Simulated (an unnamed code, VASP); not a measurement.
# Mn2Ga2S5: VASP beside the unnamed code

One calculation is typed for both programs; each brings its own data sets and cutoff. How far apart do they land?

Calculated with the unnamed code; plane waves, with VASP 6.6.1 beside it; single point at PBE, DFT+U.

**1. Set-up**

It takes space group P-3m1 (No. 164, trigonal). Conventional cell: a = 3.728 Å, b = 3.728 Å, c = 15.333 Å, α = 90.00°, β = 90.00°, γ = 120.00°. Nearest to Mn lie 6 S at 2.52 to 2.63 Å. Ga has 4 S at 2.23 to 2.38 Å nearest. Nearest to S lie 6 Mn at 2.63 Å. Nearest to S lie 1 Ga at 2.23 Å and 3 Mn at 2.52 Å. S has 3 Ga at 2.38 Å nearest. Farther neighbours and most contacts between anions are not listed.

Coordinates:

```
Mn Ga S
1.0
     3.72795    0.00000    0.00000
    -1.86398    3.22850    0.00000
     0.00000    0.00000   15.33346
Mn Ga S
2 2 5
Cartesian
  0.0000 2.1523 6.1625
  1.8640 1.0762 9.1710
  0.0000 2.1523 12.7054
  1.8640 1.0762 2.6281
  0.0000 0.0000 7.6667
  0.0000 2.1523 10.4744
  1.8640 1.0762 4.8590
  0.0000 2.1523 1.6237
  1.8640 1.0762 13.7098
```

**2. VASP: single point, PBE, DFT+U**

With cell and atoms fixed, the geometry can't cause a difference; cores, projectors, grids and the points listed under the comparison can.

Lines of VASP's logs that name or quote its potential files are left out.

Contents of INCAR:

```
SYSTEM = Mn2Ga2S5
PREC = Normal
ENCUT = 350
EDIFF = 1E-06
NELM = 150
ISMEAR = -1
SIGMA = 0.02
LREAL = .FALSE.
ALGO = Normal
GGA = PE
NBANDS = 50
ISPIN = 2
MAGMOM = 4.5 -4.5 0 0 0 0 0 0 0
LDAU = .TRUE.
LDAUTYPE = 2
LDAUL = 2 -1 -1
LDAUU = 4 0 0
LDAUJ = 0 0 0
LDAUPRINT = 1
LASPH = .TRUE.
LMAXMIX = 4
LORBIT = 11
LWAVE = .FALSE.
LCHARG = .TRUE.
KPAR = 4
AMIX = 0.2
BMIX = 1E-04
AMIX_MAG = 0.8
BMIX_MAG = 1E-04
```

Contents of POSCAR:

```
Mn2Ga2S5
1.0
    3.7279544901      0.0000000000      0.0000000000
   -1.8639772451      3.2285032926      0.0000000000
    0.0000000000      0.0000000000     15.3334560000
Mn Ga S
2 2 5
Direct
    0.3333333300      0.6666666700      0.4018990000
    0.6666666700      0.3333333300      0.5981010000
    0.3333333300      0.6666666700      0.8286040000
    0.6666666700      0.3333333300      0.1713960000
    0.0000000000      0.0000000000      0.5000000000
    0.3333333300      0.6666666700      0.6831100000
    0.6666666700      0.3333333300      0.3168900000
    0.3333333300      0.6666666700      0.1058920000
    0.6666666700      0.3333333300      0.8941080000
```

Contents of KPOINTS:

```
Automatic mesh
0
Gamma
8 8 2
0 0 0
```

The projector-augmented-wave data sets are Mn_pv, Ga_d and S (PBE family, release 64).

Run with:

```bash
mpirun -np 4 vasp_std
```

Numbers of over 12 decimals in the logs are rounded to 6 here.

The program printed:

```text
[banner, memory and clock lines left out]
running    4 mpi-ranks, on    1 nodes
 distrk:  each k-point on    1 cores,    4 groups
 distr:  one band on    1 cores,    1 groups

 POSCAR found type information on POSCAR MnGaS
 POSCAR found :  3 types and       9 ions
 LDA part: xc-table for (Slater+PW92), standard interpolation
 POSCAR, INCAR and KPOINTS ok, starting setup
 FFT: planning ... GRIDC
 FFT: planning ... GRID_SOFT
 FFT: planning ... GRID
 WAVECAR not read
 entering main loop
       N       E                     dE             d eps       ncg     rms          rms(c)
DAV:   1     0.775288608976E+03    0.77529E+03   -0.32695E+04  4734   0.164E+03
DAV:   2     0.788568372946E+02   -0.69643E+03   -0.66323E+03  4194   0.503E+02
DAV:   3    -0.396698955412E+02   -0.11853E+03   -0.11484E+03  5096   0.166E+02
DAV:   4    -0.475286180070E+02   -0.78587E+01   -0.77887E+01  4820   0.455E+01
DAV:   5    -0.478512005300E+02   -0.32258E+00   -0.32192E+00  5376   0.914E+00    0.196E+01
DAV:   6    -0.478014320966E+02    0.49768E-01   -0.78692E+00  5224   0.263E+01    0.174E+01
DAV:   7    -0.475445892270E+02    0.25684E+00   -0.34858E+00  5446   0.155E+01    0.142E+01
DAV:   8    -0.475495990071E+02   -0.50098E-02   -0.15824E+00  4896   0.833E+00    0.933E+00
DAV:   9    -0.475565293508E+02   -0.69303E-02   -0.75909E-01  4974   0.772E+00    0.525E+00
DAV:  10    -0.475539133031E+02    0.26160E-02   -0.16975E-01  4762   0.372E+00    0.266E+00
DAV:  11    -0.475504643143E+02    0.34490E-02   -0.49387E-02  5448   0.214E+00    0.887E-01
DAV:  12    -0.475388344662E+02    0.11630E-01   -0.43979E-02  5630   0.160E+00    0.472E-01
DAV:  13    -0.475392365813E+02   -0.40212E-03   -0.23855E-02  4726   0.877E-01    0.272E-01
DAV:  14    -0.475393335109E+02   -0.96930E-04   -0.15782E-03  5052   0.270E-01    0.233E-01
DAV:  15    -0.475394234340E+02   -0.89923E-04   -0.53808E-04  5544   0.146E-01    0.152E-01
DAV:  16    -0.475394293626E+02   -0.59286E-05   -0.26416E-04  5196   0.115E-01    0.584E-02
DAV:  17    -0.475394349885E+02   -0.56259E-05   -0.89258E-05  4840   0.539E-02    0.193E-02
DAV:  18    -0.475394355130E+02   -0.52444E-06   -0.17264E-05  4332   0.216E-02    0.185E-02
DAV:  19    -0.475394360716E+02   -0.55867E-06   -0.18299E-06  3306   0.717E-03
   1 F= -.47539436E+02 E0= -.47539436E+02  d E =-.116899E-06  mag=    -0.0000
```

OUTCAR, selected parts (step 2):

```text
ion  position               nearest neighbor table
   1  0.333  0.667  0.402-   7 2.52   7 2.52   7 2.52   5 2.63   5 2.63   5 2.63
   2  0.667  0.333  0.598-   6 2.52   6 2.52   6 2.52   5 2.63   5 2.63   5 2.63
   3  0.333  0.667  0.829-   6 2.23   9 2.38   9 2.38   9 2.38
   4  0.667  0.333  0.171-   7 2.23   8 2.38   8 2.38   8 2.38
   5  0.000  0.000  0.500-   1 2.63   2 2.63   2 2.63   1 2.63   2 2.63   1 2.63
   6  0.333  0.667  0.683-   3 2.23   2 2.52   2 2.52   2 2.52
   7  0.667  0.333  0.317-   4 2.23   1 2.52   1 2.52   1 2.52
   8  0.333  0.667  0.106-   4 2.38   4 2.38   4 2.38
   9  0.667  0.333  0.894-   3 2.38   3 2.38   3 2.38

  LATTYP: Found a hexagonal cell.
 ALAT       =     3.7279544901
 C/A-ratio  =     4.1131017132

 Subroutine GETGRP returns: Found 12 space group operations
 (whereof 12 operations were pure point group operations)

The static configuration has the point symmetry D_3d.

 Found     20 irreducible k-points:

   k-points           NKPTS =     20   k-points in BZ     NKDIM =     20   number of bands    NBANDS=     50

   dimension x,y,z NGX =    18 NGY =   18 NGZ =   70
   dimension x,y,z NGXF=    36 NGYF=   36 NGZF=  140

   ENCUT  =  350.0 eV  25.72 Ry    5.07 a.u.   5.69  5.69 23.39*2*pi/ulx,y,z

   NELECT =      82.0000    total number of electrons

 k-points in reciprocal lattice and weights: Automatic mesh
   0.00000000  0.00000000  0.00000000       0.008
   0.12500000  0.00000000  0.00000000       0.047
   0.25000000  0.00000000  0.00000000       0.047
   0.37500000 -0.00000000  0.00000000       0.047
   0.50000000  0.00000000  0.00000000       0.023
   0.12500000  0.12500000  0.00000000       0.047
   0.25000000  0.12500000  0.00000000       0.094
   0.37500000  0.12500000  0.00000000       0.094
   0.25000000  0.25000000  0.00000000       0.047
[...]
0.25000000  0.25000000  0.50000000       0.047
   0.37500000  0.25000000  0.50000000       0.047

atom =   1  type =  1  l = 2

 onsite density matrix

spin component  1

  0.9352  0.0000  0.0000  0.0100 -0.0000
  0.0000  0.9466  0.0000 -0.0000  0.0100
  0.0000  0.0000  0.9275  0.0000  0.0000
  0.0100 -0.0000  0.0000  0.9466 -0.0000
 -0.0000  0.0100  0.0000 -0.0000  0.9352

spin component  2

  0.0429  0.0000  0.0000  0.0368  0.0000
  0.0000  0.0671  0.0000 -0.0000  0.0368
  0.0000  0.0000  0.0129  0.0000  0.0000
  0.0368 -0.0000  0.0000  0.0671 -0.0000
  0.0000  0.0368  0.0000 -0.0000  0.0429

 occupancies and eigenvectors

  o =  0.0129  v =  0.0000  0.0000  0.0000  0.0000  0.0000 -0.0000  0.0000  1.0000  0.0000 -0.0000      0.0000  0.0000  0.0000  0.0000  0.0000  0.0000  0.0000  0.0000  0.0000  0.0000
  o =  0.0162  v =  0.0000  0.0000  0.0000  0.0000  0.0000 -0.6750  0.3242 -0.0000  0.4889 -0.4475      0.0000  0.0000  0.0000  0.0000  0.0000  0.0000  0.0000  0.0000  0.0000  0.0000
  o =  0.0162  v =  0.0000  0.0000  0.0000  0.0000  0.0000  0.4475  0.4889  0.0000 -0.3242 -0.6750      0.0000  0.0000  0.0000  0.0000  0.0000  0.0000  0.0000  0.0000  0.0000  0.0000
  o =  0.0938  v =  0.0000  0.0000  0.0000  0.0000  0.0000 -0.4889 -0.4476 -0.0000 -0.6749 -0.3242      0.0000  0.0000  0.0000  0.0000  0.0000  0.0000  0.0000  0.0000  0.0000  0.0000
  o =  0.0938  v =  0.0000  0.0000  0.0000  0.0000  0.0000  0.3242 -0.6749  0.0000  0.4476 -0.4889      0.0000  0.0000  0.0000  0.0000  0.0000  0.0000  0.0000  0.0000  0.0000  0.0000
  o =  0.9275  v = -0.0000  0.0000  1.0000  0.0000 -0.0000  0.0000  0.0000  0.0000  0.0000  0.0000      0.0000  0.0000  0.0000  0.0000  0.0000  0.0000  0.0000  0.0000  0.0000  0.0000
  o =  0.9294  v = -0.7205  0.2778 -0.0000  0.4190 -0.4777  0.0000  0.0000  0.0000  0.0000  0.0000      0.0000  0.0000  0.0000  0.0000  0.0000  0.0000  0.0000  0.0000  0.0000  0.0000
  o =  0.9294  v =  0.4777  0.4190  0.0000 -0.2778 -0.7205  0.0000  0.0000  0.0000  0.0000  0.0000      0.0000  0.0000  0.0000  0.0000  0.0000  0.0000  0.0000  0.0000  0.0000  0.0000
  o =  0.9525  v = -0.4190 -0.4777 -0.0000 -0.7205 -0.2778  0.0000  0.0000  0.0000  0.0000  0.0000      0.0000  0.0000  0.0000  0.0000  0.0000  0.0000  0.0000  0.0000  0.0000  0.0000
  o =  0.9525  v =  0.2778 -0.7205  0.0000  0.4777 -0.4190  0.0000  0.0000  0.0000  0.0000  0.0000      0.0000  0.0000  0.0000  0.0000  0.0000  0.0000  0.0000  0.0000  0.0000  0.0000

atom =   2  type =  1  l = 2

 onsite density matrix

spin component  1

  0.0429  0.0000  0.0000  0.0368  0.0000
  0.0000  0.0671  0.0000 -0.0000  0.0368
  0.0000  0.0000  0.0129  0.0000  0.0000
  0.0368 -0.0000  0.0000  0.0671 -0.0000
[...]
o =  0.0938  v =  0.3242 -0.6750  0.0000  0.4475 -0.4889  0.0000  0.0000  0.0000  0.0000  0.0000      0.0000  0.0000  0.0000  0.0000  0.0000  0.0000  0.0000  0.0000  0.0000  0.0000
  o =  0.9275  v =  0.0000  0.0000  0.0000  0.0000  0.0000 -0.0000  0.0000  1.0000  0.0000 -0.0000      0.0000  0.0000  0.0000  0.0000  0.0000  0.0000  0.0000  0.0000  0.0000  0.0000
  o =  0.9294  v =  0.0000  0.0000  0.0000  0.0000  0.0000 -0.7205  0.2778 -0.0000  0.4190 -0.4777      0.0000  0.0000  0.0000  0.0000  0.0000  0.0000  0.0000  0.0000  0.0000  0.0000
  o =  0.9294  v =  0.0000  0.0000  0.0000  0.0000  0.0000  0.4777  0.4190  0.0000 -0.2778 -0.7205      0.0000  0.0000  0.0000  0.0000  0.0000  0.0000  0.0000  0.0000  0.0000  0.0000
  o =  0.9525  v =  0.0000  0.0000  0.0000  0.0000  0.0000 -0.4190 -0.4777 -0.0000 -0.7205 -0.2778      0.0000  0.0000  0.0000  0.0000  0.0000  0.0000  0.0000  0.0000  0.0000  0.0000
  o =  0.9525  v =  0.0000  0.0000  0.0000  0.0000  0.0000  0.2778 -0.7205  0.0000  0.4777 -0.4190      0.0000  0.0000  0.0000  0.0000  0.0000  0.0000  0.0000  0.0000  0.0000  0.0000

 average (electrostatic) potential at core
       1 -69.6534       2 -69.6534       3 -66.4997       4 -66.4997       5 -86.0383
       6 -86.3620       7 -86.3620       8 -87.6626       9 -87.6626

 E-fermi :   4.8705

 spin component 1
 k-point     1 :       0.0000    0.0000    0.0000
  band No.  band energies     occupation
    ...
     37       3.2701      1.00000
     38       3.8502      1.00000
     39       3.8502      1.00000
     40       4.6192      1.00000
     41       4.6192      1.00000
     42       5.0934      0.00001
     43       5.6056      0.00000
     44       7.8142      0.00000
     45       7.8880      0.00000
     46       7.8880      0.00000
    ...

 k-point     2 :       0.1250    0.0000    0.0000
  band No.  band energies     occupation
    ...
     37       3.1936      1.00000
     38       3.3110      1.00000
     39       3.6765      1.00000
     40       4.0973      1.00000
     41       4.5291      1.00000
     42       5.8845      0.00000
     43       6.2322      0.00000
     44       7.7193      0.00000
     45       7.9596      0.00000
     46       8.0771      0.00000
    ...

 k-point     3 :       0.2500    0.0000    0.0000
  band No.  band energies     occupation
    ...
     37       2.7928      1.00000
     38       2.8582      1.00000
     39       3.2516      1.00000
     40       3.6411      1.00000
     41       4.3872      1.00000
     42       6.3323      0.00000
     43       6.4280      0.00000
     44       7.3133      0.00000
     45       7.8203      0.00000
     46       8.0833      0.00000
    ...

 k-point     4 :       0.3750   -0.0000    0.0000
  band No.  band energies     occupation
    ...
     37       2.3358      1.00000
     38       2.5489      1.00000
     39       2.8948      1.00000
     40       3.6023      1.00000
     41       4.3000      1.00000
     42       5.9224      0.00000
     43       6.2057      0.00000
     44       6.9589      0.00000
     45       7.4172      0.00000
     46       7.8784      0.00000
    ...

 k-point     5 :       0.5000    0.0000    0.0000
  band No.  band energies     occupation
    ...
     37       1.9896      1.00000
     38       2.3646      1.00000
     39       2.7982      1.00000
     40       3.6582      1.00000
     41       4.2731      1.00000
     42       5.7231      0.00000
     43       6.0985      0.00000
     44       6.8869      0.00000
     45       7.1250      0.00000
     46       7.6498      0.00000
    ...

 k-point     6 :       0.1250    0.1250    0.0000
  band No.  band energies     occupation
    ...
     37       2.7262      1.00000
     38       3.0814      1.00000
     39       3.1978      1.00000
     40       3.9183      1.00000
     41       4.2299      1.00000
     42       6.5841      0.00000
     43       6.7562      0.00000
     44       7.7534      0.00000
     45       7.8892      0.00000
     46       8.0426      0.00000
    ...

  Total        1.7877463      1.7877463      1.0078989     -0.0000000      0.0000000     -0.0000000
  in kB       15.5204599     15.5204599      8.7501533     -0.0000000      0.0000000     -0.0000000
  external PRESSURE =      13.2636910 kB  Pullay stress =       0.0000000 kB

  energy-cutoff  :      350.00
  volume of cell :      184.55
      direct lattice vectors                 reciprocal lattice vectors
     3.727954490  0.000000000  0.000000000     0.268243618  0.154870525  0.000000000
    -1.863977245  3.228503293  0.000000000     0.000000000  0.309741050  0.000000000
     0.000000000  0.000000000 15.333456000     0.000000000  0.000000000  0.065216870

 POSITION                                       TOTAL-FORCE (eV/Angst)
 -----------------------------------------------------------------------------------
     -0.00000      2.15234      6.16250         0.000000     -0.000000      0.189392
      1.86398      1.07617      9.17096        -0.000000     -0.000000     -0.189392
     -0.00000      2.15234     12.70536         0.000000      0.000000     -0.281130
      1.86398      1.07617      2.62809        -0.000000     -0.000000      0.281130
      0.00000      0.00000      7.66673         0.000000     -0.000000      0.000000
     -0.00000      2.15234     10.47444        -0.000000      0.000000      0.600423
      1.86398      1.07617      4.85902         0.000000      0.000000     -0.600423
     -0.00000      2.15234      1.62369        -0.000000     -0.000000      0.020214
      1.86398      1.07617     13.70977         0.000000     -0.000000     -0.020214
 -----------------------------------------------------------------------------------
    total drift:                                0.000000     -0.000000      0.000000

  FREE ENERGIE OF THE ION-ELECTRON SYSTEM (eV)
  ---------------------------------------------------
  free  energy   TOTEN  =       -47.5394360716 eV

  energy  without entropy=      -47.5394359547  energy(sigma->0) =      -47.53943601

 total charge
# of ion       s       p       d       tot
------------------------------------------
    1        0.225   6.183   4.906  11.314
    2        0.225   6.183   4.906  11.314
    3        0.827   0.723  10.043  11.592
    4        0.827   0.723  10.043  11.592
    5        1.324   2.443   0.000   3.767
    6        1.327   2.450   0.000   3.776
    7        1.327   2.450   0.000   3.776
    8        1.344   2.364   0.000   3.707
    9        1.344   2.364   0.000   3.707
--------------------------------------------------
tot          8.768  25.881  29.897  64.546

 magnetization (x)
# of ion       s       p       d       tot
------------------------------------------
    1        0.031   0.027   4.449   4.507
    2       -0.031  -0.027  -4.449  -4.507
    3       -0.008  -0.008  -0.002  -0.018
    4        0.008   0.008   0.002   0.018
    5        0.000   0.000   0.000   0.000
    6       -0.012  -0.016   0.000  -0.029
    7        0.012   0.016   0.000   0.029
    8        0.001   0.012   0.000   0.013
    9       -0.001  -0.012   0.000  -0.013
--------------------------------------------------
tot          0.000   0.000   0.000   0.000

[... 1 further part left out ...]
```

The magnetic state follows from one typed start and may not be the lowest.

[end of part 1 of 2]

[Lines on the potential files, build, host, timing and source positions are cut from VASP's logs without a mark.]

[Logs are printed without paths, hosts, clocks, repeated set-up lines and the standing remarks that a program may print on its own settings, such as how far it seeks lower states.]

[Hosts, paths, dates, database ids (printed as entryN), source tags and the programs' standing remarks are cut or masked in the printed files.]
